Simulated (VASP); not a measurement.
# LaBiS2O (P4/nmm) in VASP: single point with PBEsol

Aim: the single point of LaBiS2O with PBEsol.

Program: VASP 6.6.1. These are calculated values, not measurements. Logs are shortened: lines on timing, memory, paths and dates and some standing lists are left out, and cuts for length are marked.

## 1. The cell of the first run

It takes space group P4/nmm (No. 129, tetragonal). The conventional cell has a = 4.055 Å, b = 4.055 Å, c = 14.173 Å, α = 90.00°, β = 90.00°, γ = 90.00°. La (site symmetry 4mm) has 4 O at 2.38 Å within 3.1 Å. Within 3.3 Å of Bi (site symmetry 4mm) lie 5 S at 2.52 to 2.88 Å. Within 3.8 Å of S (site symmetry 4mm) lie 5 Bi at 2.88 to 3.43 Å. Within 3.3 Å of S (site symmetry 4mm) lie 1 Bi at 2.52 Å and 4 La at 3.21 Å. Within 3.1 Å of O (site symmetry -4m2) lie 4 La at 2.38 Å and 4 O at 2.87 Å.

## 2. Single point, PBEsol

INCAR reads:

```
SYSTEM = LaBiS2O
  PREC = Accurate
  ENCUT = 520
  EDIFF = 1E-6
  ISMEAR = 0
  SIGMA = 0.01
  LREAL = .False.
  LASPH = .True.
  NELM = 80
  ALGO = Normal
  ISIF = 2
  LWAVE = .False.
  LCHARG = .True.
  GGA = PS
  LELF = .True.
  LVHAR = .True.
  NBANDS = 55
  LUSENCCL = .False.
```

KPOINTS reads:

```
regular mesh
0
Gamma
  4 4 1
  0 0 0
```

POSCAR reads:

```
LaBiS2O
1.0
    4.0554970000      0.0000000000      0.0000000000
    0.0000000000      4.0554970000      0.0000000000
    0.0000000000      0.0000000000     14.1732650000
La Bi S O
2 2 4 2
Direct
    0.5000000000      0.0000000000      0.5877420000
    0.0000000000      0.5000000000      0.4122580000
    0.0000000000      0.5000000000      0.8677750000
    0.5000000000      0.0000000000      0.1322250000
    0.5000000000      0.0000000000      0.8900200000
    0.0000000000      0.5000000000      0.1099800000
    0.0000000000      0.5000000000      0.6902010000
    0.5000000000      0.0000000000      0.3097990000
    0.0000000000      0.0000000000      0.5000000000
    0.5000000000      0.5000000000      0.5000000000
```

Potentials or basis: VASP PAW PBE potentials, release 64 (La, Bi_d, S, O).

On the command line:

```console
$ cat potpaw_PBE.64/La/POTCAR potpaw_PBE.64/Bi_d/POTCAR potpaw_PBE.64/S/POTCAR potpaw_PBE.64/O/POTCAR > POTCAR
$ mpirun -np 1 vasp_std > vasp.out
```

OUTCAR:

```text
SYSTEM = LaBiS2O
   PREC = Accurate
   ENCUT = 520
   EDIFF = 1E-6
   ISMEAR = 0
   LREAL = .False.
   LASPH = .True.
   NELM = 80
   ISIF = 2
   GGA = PS

 ion  position               nearest neighbor table
   1  0.500  0.000  0.588-   9 2.38  10 2.38  10 2.38   9 2.38   7 3.21   7 3.21   7 3.21   7 3.21

   2  0.000  0.500  0.412-   9 2.38  10 2.38   9 2.38  10 2.38   8 3.21   8 3.21   8 3.21   8 3.21

   3  0.000  0.500  0.868-   7 2.52   5 2.88   5 2.88   5 2.88   5 2.88
   4  0.500  0.000  0.132-   8 2.52   6 2.88   6 2.88   6 2.88   6 2.88
   5  0.500  0.000  0.890-   3 2.88   3 2.88   3 2.88   3 2.88
   6  0.000  0.500  0.110-   4 2.88   4 2.88   4 2.88   4 2.88
   7  0.000  0.500  0.690-   3 2.52   1 3.21   1 3.21   1 3.21   1 3.21
   8  0.500  0.000  0.310-   4 2.52   2 3.21   2 3.21   2 3.21   2 3.21
   9  0.000  0.000  0.500-   1 2.38   2 2.38   2 2.38   1 2.38
  10  0.500  0.500  0.500-   1 2.38   2 2.38   1 2.38   2 2.38

  LATTYP: Found a simple tetragonal cell.
 ALAT       =     4.0554970000
 C/A-ratio  =     3.4948281308

  Lattice vectors:

 A1 = (   4.0554970000,   0.0000000000,   0.0000000000)
 A2 = (   0.0000000000,   4.0554970000,   0.0000000000)
 A3 = (   0.0000000000,   0.0000000000,  14.1732650000)

Analysis of symmetry for initial positions (statically):
=====================================================================
 Subroutine PRICEL returns:
 Original cell was already a primitive cell.

 Routine SETGRP: Setting up the symmetry group for a
 simple tetragonal supercell.

 Subroutine GETGRP returns: Found 16 space group operations
 (whereof  8 operations were pure point group operations)
 out of a pool of 16 trial point group operations.

The static configuration has the point symmetry D_2d.
 The point group associated with its full space group is D_4h.

Analysis of symmetry for dynamics (positions and initial velocities):
=====================================================================
 Subroutine PRICEL returns:
 Original cell was already a primitive cell.

 Routine SETGRP: Setting up the symmetry group for a
 simple tetragonal supercell.

 Subroutine GETGRP returns: Found 16 space group operations
 (whereof  8 operations were pure point group operations)
 out of a pool of 16 trial point group operations.

The dynamic configuration has the point symmetry D_2d.
 The point group associated with its full space group is D_4h.

 Subroutine INISYM returns: Found 16 space group operations
 (whereof  8 operations are pure point group operations),
 and found     1 'primitive' translations

----------------------------------------------------------------------------------------

                                     Primitive cell

  volume of cell :     233.1085

  direct lattice vectors                    reciprocal lattice vectors
     4.055497000  0.000000000  0.000000000     0.246578903  0.000000000  0.000000000
     0.000000000  4.055497000  0.000000000     0.000000000  0.246578903  0.000000000
     0.000000000  0.000000000 14.173265000     0.000000000  0.000000000  0.070555373

  length of vectors
     4.055497000  4.055497000 14.173265000     0.246578903  0.246578903  0.070555373

  position of ions in fractional coordinates (direct lattice)
     0.500000000  0.000000000  0.587742000
     0.000000000  0.500000000  0.412258000
     0.000000000  0.500000000  0.867775000
     0.500000000  0.000000000  0.132225000
     0.500000000  0.000000000  0.890020000
     0.000000000  0.500000000  0.109980000
     0.000000000  0.500000000  0.690201000
     0.500000000  0.000000000  0.309799000
     0.000000000  0.000000000  0.500000000
     0.500000000  0.500000000  0.500000000

  ion indices of the primitive-cell ions
   primitive index   ion index
                 1           1
                 2           2
                 3           3
                 4           4
                 5           5
                 6           6
                 7           7
                 8           8
                 9           9
                10          10

----------------------------------------------------------------------------------------

 KPOINTS: regular mesh

Automatic generation of k-mesh.
 Grid dimensions read from file:
 generate k-points for:    4    4    1

 Generating k-lattice:

  Cartesian coordinates                     Fractional coordinates (reciprocal lattice)
     0.061644726  0.000000000  0.000000000     0.250000000  0.000000000  0.000000000
     0.000000000  0.061644726  0.000000000     0.000000000  0.250000000  0.000000000
     0.000000000  0.000000000  0.070555373     0.000000000  0.000000000  1.000000000

  Length of vectors
     0.061644726  0.061644726  0.070555373

  Shift w.r.t. Gamma in fractional coordinates (k-lattice)
     0.000000000  0.000000000  0.000000000

 Subroutine IBZKPT returns following result:
 ===========================================

 Found      6 irreducible k-points:

 Following reciprocal coordinates:
            Coordinates               Weight
  0.000000  0.000000  0.000000      1.000000
  0.250000  0.000000  0.000000      4.000000
  0.500000  0.000000  0.000000      2.000000
  0.250000  0.250000  0.000000      4.000000
  0.500000  0.250000  0.000000      4.000000
  0.500000  0.500000  0.000000      1.000000
   k-points           NKPTS =      6   k-points in BZ     NKDIM =      6   number of bands    NBANDS=     55
   number of dos      NEDOS =    301   number of ions     NIONS =     10
   total plane-waves  NPLWV =  97200
   dimension x,y,z NGX =    30 NGY =   30 NGZ =  108
   dimension x,y,z NGXF=    60 NGYF=   60 NGZF=  216
   ions per type =               2   2   4   2
   NGX,Y,Z   is equivalent  to a cutoff of  12.30, 12.30, 12.67 a.u.
   NGXF,Y,Z  is equivalent  to a cutoff of  24.60, 24.60, 25.34 a.u.
 SYSTEM =  LaBiS2O
   PREC   = accura    normal or accurate (medium, high low for compatibility)
   ISTART =      0    job   : 0-new  1-cont  2-samecut
   ICHARG =      2    charge: 1-file 2-atom 10-const
   ISPIN  =      1    spin polarized calculation?
   LNONCOLLINEAR =      F non collinear calculations
   LSORBIT =      F    spin-orbit coupling
   LASPH  =      T    aspherical Exc in radial PAW
   ENCUT  =  520.0 eV  38.22 Ry    6.18 a.u.   7.54  7.54 26.35*2*pi/ulx,y,z
   NELM   =     80;   NELMIN=  2; NELMDL= -5     # of ELM steps
   EDIFF  = 0.1E-05   stopping-criterion for ELM
   LREAL  =      F    real-space projection
[... 7 lines left out ...]
   TEBEG  =    0.0;   TEEND  =   0.0 temperature during run
   PSTRESS=    0.0 pullay stress
   NELECT =      88.0000    total number of electrons
   NUPDOWN=      -1.0000    fix difference up-down
   EMIN   =  10.00;   EMAX   =-10.00  energy-range for DOS
   EFERMI =   0.00;   METHOD = LEGACY
   ISMEAR =     0;   SIGMA  =   0.01  broadening in eV -4-tet -1-fermi 0-gaus
   EFERMI_NEDOS =   21; number of points for ismear=-14 and -15
   IALGO  =     38    algorithm
   IMIX   =      4    mixing-type and parameters
     AMIX     =   0.40;   BMIX     =  1.00
     AMIX_MAG =   1.60;   BMIX_MAG =  1.00
  volume/ion in A,a.u.               =      23.31       157.31
  Fermi-wavevector in a.u.,A,eV,Ry     =   1.183177  2.235880 19.046900  1.399908
  Thomas-Fermi vector in A             =   2.319417
   LORBIT       =      0    0 simple, 1 ext, 2 COOP (PROOUT), +10 PAW based schemes
   GGA     = PS    functional components
   LHFCALC =     F    Hartree Fock is set to
   AEXX    =    0.0000 exact exchange contribution
   IVDW    =     0    specifies the selected vdW correction
   LEPSILON=     F    determine dielectric tensor
   LRPA    =     F    only Hartree local field effects (RPA)
 non-spin polarized calculation
 Gauss-broadening in eV      SIGMA  =   0.01
  energy-cutoff  :      520.00
  volume of cell :      233.11
 maximum number of plane-waves:      6309
   NGX = 15   NGY = 15   NGZ = 53

 number of electron      87.9999987 magnetization

 Free energy of the ion-electron system (eV)
  ---------------------------------------------------
  ext. energy  EPLUGINS =         0.00000000
  ---------------------------------------------------
  free energy    TOTEN  =       -65.04554951 eV

  energy without entropy =      -65.04554951  energy(sigma->0) =      -65.04554951

 E-fermi :   5.0610     XC(G=0):  -9.8538

 val. band max:        4.9405265978   @ k =   0.5000   0.0000   0.0000
 cond. band min:       5.7928754328   @ k =   0.5000   0.0000   0.0000
 fundamental gap:      0.8523488350
 Fermi energy:         5.0609620189

 k-point     1 :       0.0000    0.0000    0.0000
  band No.  band energies     occupation
      1     -25.4669      2.00000
      2     -25.2608      2.00000
      3     -17.7040      2.00000
      4     -17.7033      2.00000
      5     -17.6690      2.00000
      6     -17.6684      2.00000
[... 47 lines left out ...]
     54       9.6340      0.00000
     55       9.6591      0.00000

 k-point     2 :       0.2500    0.0000    0.0000
  band No.  band energies     occupation
      1     -25.4133      2.00000
      2     -25.2663      2.00000
      3     -17.6929      2.00000
      4     -17.6923      2.00000
      5     -17.6760      2.00000
      6     -17.6756      2.00000
[... 47 lines left out ...]
     54       9.4507      0.00000
     55       9.5385      0.00000

 k-point     3 :       0.5000    0.0000    0.0000
  band No.  band energies     occupation
      1     -25.3155      2.00000
      2     -25.3155      2.00000
      3     -17.6830      2.00000
      4     -17.6830      2.00000
      5     -17.6829      2.00000
      6     -17.6829      2.00000
[... 47 lines left out ...]
     54       9.3001      0.00000
     55       9.5808      0.00000

 k-point     4 :       0.2500    0.2500    0.0000
  band No.  band energies     occupation
      1     -25.3681      2.00000
      2     -25.2633      2.00000
      3     -17.6858      2.00000
      4     -17.6856      2.00000
      5     -17.6802      2.00000
      6     -17.6798      2.00000
[... 47 lines left out ...]
     54       9.5361      0.00000
     55       9.5712      0.00000

 k-point     5 :       0.5000    0.2500    0.0000
  band No.  band energies     occupation
      1     -25.2913      2.00000
      2     -25.2913      2.00000
      3     -17.6954      2.00000
      4     -17.6954      2.00000
      5     -17.6687      2.00000
      6     -17.6687      2.00000
[... 47 lines left out ...]
     54       9.5031      0.00000
     55       9.5991      0.00000

 k-point     6 :       0.5000    0.5000    0.0000
  band No.  band energies     occupation
      1     -25.2669      2.00000
      2     -25.2669      2.00000
      3     -17.7079      2.00000
      4     -17.7079      2.00000
      5     -17.6557      2.00000
      6     -17.6557      2.00000
[... 47 lines left out ...]
     54       9.6397      0.00000
     55       9.7203      0.00000

------------------------ aborting loop because EDIFF is reached ----------------------------------------

  FORCE on cell =-STRESS in cart. coord.  units (eV):
  Direction    XX          YY          ZZ          XY          YZ          ZX
  --------------------------------------------------------------------------------------
  -------------------------------------------------------------------------------------
  Total       -4.3092315     -4.3092315     -4.1237869      0.0000000     -0.0000000      0.0000000
  in kB      -29.6177682    -29.6177682    -28.3431893      0.0000000     -0.0000000      0.0000000
  external PRESSURE =     -29.1929086 kB  Pullay stress =       0.0000000 kB

 VOLUME and BASIS-vectors are now :
 -----------------------------------------------------------------------------
  energy-cutoff  :      520.00
  volume of cell :      233.11
      direct lattice vectors                 reciprocal lattice vectors
     4.055497000  0.000000000  0.000000000     0.246578903  0.000000000  0.000000000
     0.000000000  4.055497000  0.000000000     0.000000000  0.246578903  0.000000000
     0.000000000  0.000000000 14.173265000     0.000000000  0.000000000  0.070555373

 POSITION                                       TOTAL-FORCE (eV/Angst)
 -----------------------------------------------------------------------------------
      2.02775      0.00000      8.33022        -0.000000     -0.000000     -0.189587
      0.00000      2.02775      5.84304         0.000000     -0.000000      0.189587
      0.00000      2.02775     12.29921         0.000000      0.000000     -0.116941
      2.02775      0.00000      1.87406         0.000000     -0.000000      0.116941
      2.02775      0.00000     12.61449         0.000000     -0.000000      0.109802
      0.00000      2.02775      1.55878         0.000000     -0.000000     -0.109802
      0.00000      2.02775      9.78240         0.000000     -0.000000      0.039182
      2.02775      0.00000      4.39086         0.000000      0.000000     -0.039182
      0.00000      0.00000      7.08663         0.000000     -0.000000      0.000000
      2.02775      2.02775      7.08663         0.000000      0.000000      0.000000
 -----------------------------------------------------------------------------------
    total drift:                                0.000000     -0.000000      0.000000

  FREE ENERGIE OF THE ION-ELECTRON SYSTEM (eV)
  ---------------------------------------------------
  free  energy   TOTEN  =       -65.0455495122 eV

  energy  without entropy=      -65.0455495122  energy(sigma->0) =      -65.04554951
```

It took 30 s on 1 × NVIDIA H100 80GB with 1 thread of AMD EPYC 7R13 (Zen 3), shared host; peak memory 1.4 GiB.

Results:

* Free energy: -65.0455 eV
* Pressure: -2.9 GPa
* Largest force: 0.190 eV/Å
* Band gap on the k mesh: 0.85 eV, direct

Forces on the atoms (eV/Å):
```
La   0.000  0.000 -0.190
La   0.000  0.000  0.190
Bi   0.000  0.000 -0.117
Bi   0.000  0.000  0.117
S    0.000  0.000  0.110
S    0.000  0.000 -0.110
S    0.000  0.000  0.039
S    0.000  0.000 -0.039
O    0.000  0.000  0.000
O    0.000  0.000  0.000
```

Caveat: the k points lie up to 0.44 Å⁻¹ apart; the PAW data sets were made with another functional, which shifts forces and pressure a little; spin-orbit coupling is left out, which moves the levels of the heavy elements. A k mesh can miss the band edges.
